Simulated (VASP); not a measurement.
# YRh2 (Fd-3m) in VASP: further runs, part 2 of 2

VASP 6.6.1. Earlier steps stand in the parts before.

### 3 Single point, PBEsol

This run uses another cell than the first one, of 17.56 Å³/atom, 1.176 times its volume.

File INCAR:

```
ALGO = Fast
EDIFF = 1E-6
ENCUT = 520
GGA = PS
ISIF = 2
ISMEAR = 0
LASPH = True
LCHARG = True
LELF = True
LREAL = False
LVHAR = True
LWAVE = False
NBANDS = 50
NELM = 80
PREC = Accurate
SIGMA = 0.05
```

File KPOINTS:

```
k-points
0
Gamma
  8 8 8
```

File POSCAR:

```
YRh2
1.0
    0.0000000000      3.7490000000      3.7490000000
    3.7490000000      0.0000000000      3.7490000000
    3.7490000000      3.7490000000      0.0000000000
Y Rh
2 4
Direct
    0.0000000000      0.0000000000      0.0000000000
    0.2500000000      0.2500000000      0.2500000000
    0.6250000000      0.6250000000      0.6250000000
    0.1250000000      0.6250000000      0.6250000000
    0.6250000000      0.6250000000      0.1250000000
    0.6250000000      0.1250000000      0.6250000000
```

Potentials or basis: VASP PAW PBE potentials, release 64 (Y_sv, Rh_pv).

The run is started by

```
$ cat potpaw_PBE.64/Y_sv/POTCAR potpaw_PBE.64/Rh_pv/POTCAR > POTCAR
$ mpirun -np 1 vasp_std > vasp.out
```

OUTCAR:

```text
EDIFF = 1E-6
   ENCUT = 520
   GGA = PS
   ISIF = 2
   ISMEAR = 0
   LASPH = True
   LREAL = False
   NELM = 80
   PREC = Accurate

 ion  position               nearest neighbor table
   1  0.000  0.000  0.000-   3 3.11   5 3.11   6 3.11   3 3.11   4 3.11   5 3.11   3 3.11   4 3.11
                             6 3.11   4 3.11   5 3.11   6 3.11   2 3.25   2 3.25   2 3.25   2 3.25
   2  0.250  0.250  0.250-   4 3.11   5 3.11   6 3.11   3 3.11   4 3.11   6 3.11   3 3.11   4 3.11
                             5 3.11   3 3.11   5 3.11   6 3.11   1 3.25   1 3.25   1 3.25   1 3.25
   3  0.625  0.625  0.625-   4 2.65   5 2.65   6 2.65   5 2.65   6 2.65   4 2.65   1 3.11   2 3.11
                             1 3.11   2 3.11   1 3.11   2 3.11
   4  0.125  0.625  0.625-   3 2.65   5 2.65   6 2.65   3 2.65   5 2.65   6 2.65   2 3.11   1 3.11
                             1 3.11   2 3.11   2 3.11   1 3.11
   5  0.625  0.625  0.125-   3 2.65   3 2.65   4 2.65   6 2.65   6 2.65   4 2.65   1 3.11   2 3.11
                             1 3.11   2 3.11   1 3.11   2 3.11
   6  0.625  0.125  0.625-   3 2.65   5 2.65   3 2.65   4 2.65   5 2.65   4 2.65   2 3.11   1 3.11
                             2 3.11   2 3.11   1 3.11   1 3.11

  LATTYP: Found a face centered cubic cell.
 ALAT       =     7.4980000000

  Lattice vectors:

 A1 = (   0.0000000000,   3.7490000000,   3.7490000000)
 A2 = (   3.7490000000,   0.0000000000,   3.7490000000)
 A3 = (   3.7490000000,   3.7490000000,   0.0000000000)

Analysis of symmetry for initial positions (statically):
=====================================================================
 Subroutine PRICEL returns:
 Original cell was already a primitive cell.

 Routine SETGRP: Setting up the symmetry group for a
 face centered cubic supercell.

 Subroutine GETGRP returns: Found 48 space group operations
 (whereof 24 operations were pure point group operations)
 out of a pool of 48 trial point group operations.

The static configuration has the point symmetry T_d .
 The point group associated with its full space group is O_h .

[... 138 lines left out ...]
   IALGO  =     68    algorithm
   IMIX   =      4    mixing-type and parameters
     AMIX     =   0.40;   BMIX     =  1.00
     AMIX_MAG =   1.60;   BMIX_MAG =  1.00
  volume/ion in A,a.u.               =      17.56       118.53
  Fermi-wavevector in a.u.,A,eV,Ry     =   1.505754  2.845462 30.848420  2.267295
  Thomas-Fermi vector in A             =   2.616561
   LORBIT       =      0    0 simple, 1 ext, 2 COOP (PROOUT), +10 PAW based schemes
   GGA     = PS    functional components
   LHFCALC =     F    Hartree Fock is set to
   AEXX    =    0.0000 exact exchange contribution
   IVDW    =     0    specifies the selected vdW correction
   LEPSILON=     F    determine dielectric tensor
   LRPA    =     F    only Hartree local field effects (RPA)
 non-spin polarized calculation
 RMM-DIIS sequential band-by-band and
 Gauss-broadening in eV      SIGMA  =   0.05
  energy-cutoff  :      520.00
  volume of cell :      105.38
 maximum number of plane-waves:      2874
   NGX = 19   NGY = 19   NGZ = 19

 number of electron      82.0000003 magnetization

 Free energy of the ion-electron system (eV)
  ---------------------------------------------------
  ext. energy  EPLUGINS =         0.00000000
  ---------------------------------------------------
  free energy    TOTEN  =       -50.55494950 eV

  energy without entropy =      -50.55382333  energy(sigma->0) =      -50.55438641

 E-fermi :   8.0039     XC(G=0): -12.5178

 val. band max:        7.9963551694   @ k =   0.2500   0.2500   0.0000
 cond. band min:       8.0124563431   @ k =   0.1250   0.1250   0.0000
 fundamental gap:      0.0161011737
 Fermi energy:         8.0038779278

 k-point     1 :       0.0000    0.0000    0.0000
  band No.  band energies     occupation
      1     -38.6367      2.00000
      2     -38.2356      2.00000
      3     -38.2355      2.00000
      4     -38.2355      2.00000
      5     -38.0962      2.00000
      6     -38.0962      2.00000
[... 1261 lines left out ...]
     49      11.0856      0.00000
     50      11.5041      0.00000

 [... further k-points ...]
[... 5 lines left out ...]
  --------------------------------------------------------------------------------------
  -------------------------------------------------------------------------------------
  Total       -2.4363712     -2.4363712     -2.4363712     -0.0000000      0.0000000     -0.0000000
  in kB      -37.0405747    -37.0405747    -37.0405747     -0.0000000      0.0000000     -0.0000000
  external PRESSURE =     -37.0405747 kB  Pullay stress =       0.0000000 kB

 VOLUME and BASIS-vectors are now :
 -----------------------------------------------------------------------------
  energy-cutoff  :      520.00
  volume of cell :      105.38
      direct lattice vectors                 reciprocal lattice vectors
     0.000000000  3.749000000  3.749000000    -0.133368898  0.133368898  0.133368898
     3.749000000  0.000000000  3.749000000     0.133368898 -0.133368898  0.133368898
     3.749000000  3.749000000  0.000000000     0.133368898  0.133368898 -0.133368898

 POSITION                                       TOTAL-FORCE (eV/Angst)
 -----------------------------------------------------------------------------------
      0.00000      0.00000      0.00000        -0.000000     -0.000000     -0.000000
      1.87450      1.87450      1.87450         0.000000      0.000000      0.000000
      4.68625      4.68625      4.68625        -0.000000     -0.000000     -0.000000
      4.68625      2.81175      2.81175        -0.000000     -0.000000     -0.000000
      2.81175      2.81175      4.68625        -0.000000     -0.000000     -0.000000
      2.81175      4.68625      2.81175        -0.000000     -0.000000     -0.000000
 -----------------------------------------------------------------------------------
    total drift:                                0.000000      0.000000      0.000000

  FREE ENERGIE OF THE ION-ELECTRON SYSTEM (eV)
  ---------------------------------------------------
  free  energy   TOTEN  =       -50.5549494951 eV

  energy  without entropy=      -50.5538233298  energy(sigma->0) =      -50.55438641
```

OSZICAR:

```text
N       E                     dE             d eps       ncg     rms          rms(c)
[... 14 lines left out ...]
RMM:  15    -0.505556220752E+02    0.11239E-03   -0.96923E-05  4209   0.360E-02    0.493E-01
RMM:  16    -0.505554705607E+02    0.15151E-03   -0.66419E-05  3951   0.338E-02    0.442E-01
RMM:  17    -0.505553815349E+02    0.89026E-04   -0.38095E-05  3841   0.249E-02    0.400E-01
RMM:  18    -0.505550065602E+02    0.37497E-03   -0.53723E-04  4580   0.103E-01    0.169E-01
RMM:  19    -0.505549571245E+02    0.49436E-04   -0.18175E-04  4265   0.443E-02    0.757E-02
RMM:  20    -0.505549495343E+02    0.75902E-05   -0.61802E-05  3758   0.230E-02    0.262E-02
RMM:  21    -0.505549498064E+02   -0.27212E-06   -0.14627E-05  2862   0.902E-03    0.136E-02
RMM:  22    -0.505549494951E+02    0.31125E-06   -0.23327E-06  1958   0.500E-03
   1 F= -.50554949E+02 E0= -.50554386E+02  d E =-.112617E-02
```

Run time: 2.3 min. Hardware: 1 thread of Intel Xeon 6975P-C (Granite Rapids), shared host; peak memory 0.33 GiB.

Results:

- Free energy: -50.5549 eV
- Pressure: -3.7 GPa
- Band gap on the k mesh: none (metal or under the smearing width)

Levels at points of the mesh, in eV from the Fermi level:
| k point | band 37 | band 38 | band 39 | band 40 | band 41 | band 42 | band 43 | band 44 | band 45 | band 46 |
| --- | --- | --- | --- | --- | --- | --- | --- | --- | --- | --- |
| (0.00, 0.00, 0.00) | -0.70 | -0.70 | -0.45 | -0.45 | 0.45 | 0.45 | 0.45 | 1.43 | 1.43 | 1.43 |
| (0.50, 0.00, 0.00) | -0.83 | -0.81 | -0.81 | -0.42 | -0.42 | 1.18 | 1.18 | 1.43 | 1.70 | 1.81 |
| (0.50, 0.50, 0.00) | -1.86 | -1.86 | -0.66 | -0.66 | -0.60 | -0.60 | 0.60 | 0.60 | 2.27 | 2.27 |

Caveat: the PAW data sets were made with another functional, which shifts forces and pressure a little.

### 4 Single point, PBEsol

This run uses another cell than the first one, of 17.56 Å³/atom, 1.176 times its volume.

File INCAR:

```
SYSTEM = YRh2
  PREC = Accurate
  ENCUT = 520
  EDIFF = 1E-6
  ISMEAR = 0
  SIGMA = 0.05
  LREAL = .FALSE.
  LASPH = .TRUE.
  NELM = 100
  ALGO = Fast
  ISIF = 2
  LWAVE = .FALSE.
  LCHARG = .FALSE.
  GGA = PS
  NBANDS = 50
```

File KPOINTS:

```
regular mesh
0
G
  8 8 8
  0 0 0
```

POSCAR is that of step 3.

The run is started by

```
$ cat potpaw_PBE.64/Y_sv/POTCAR potpaw_PBE.64/Rh_pv/POTCAR > POTCAR
$ mpirun -np 1 vasp_std > vasp.out
```

Wall time 2.6 min (1 thread of Intel Xeon 6975P-C (Granite Rapids), shared host); peak memory 0.33 GiB.

It converged, with:

```
Free energy            : -50.5549 eV
Pressure               : -3.7 GPa
Band gap on the k mesh : none (metal or under the smearing width)
```

Levels at points of the mesh, in eV from the Fermi level:
```tsv
k point	band 39	band 40	band 41	band 42	band 43	band 44
(0.00, 0.00, 0.00)	-0.45	-0.45	0.45	0.45	0.45	1.43
(0.50, 0.00, 0.00)	-0.81	-0.42	-0.42	1.18	1.18	1.43
(0.50, 0.50, 0.00)	-0.66	-0.66	-0.60	-0.60	0.60	0.60
```

Caveat: the PAW data sets were made with another functional, which shifts forces and pressure a little.
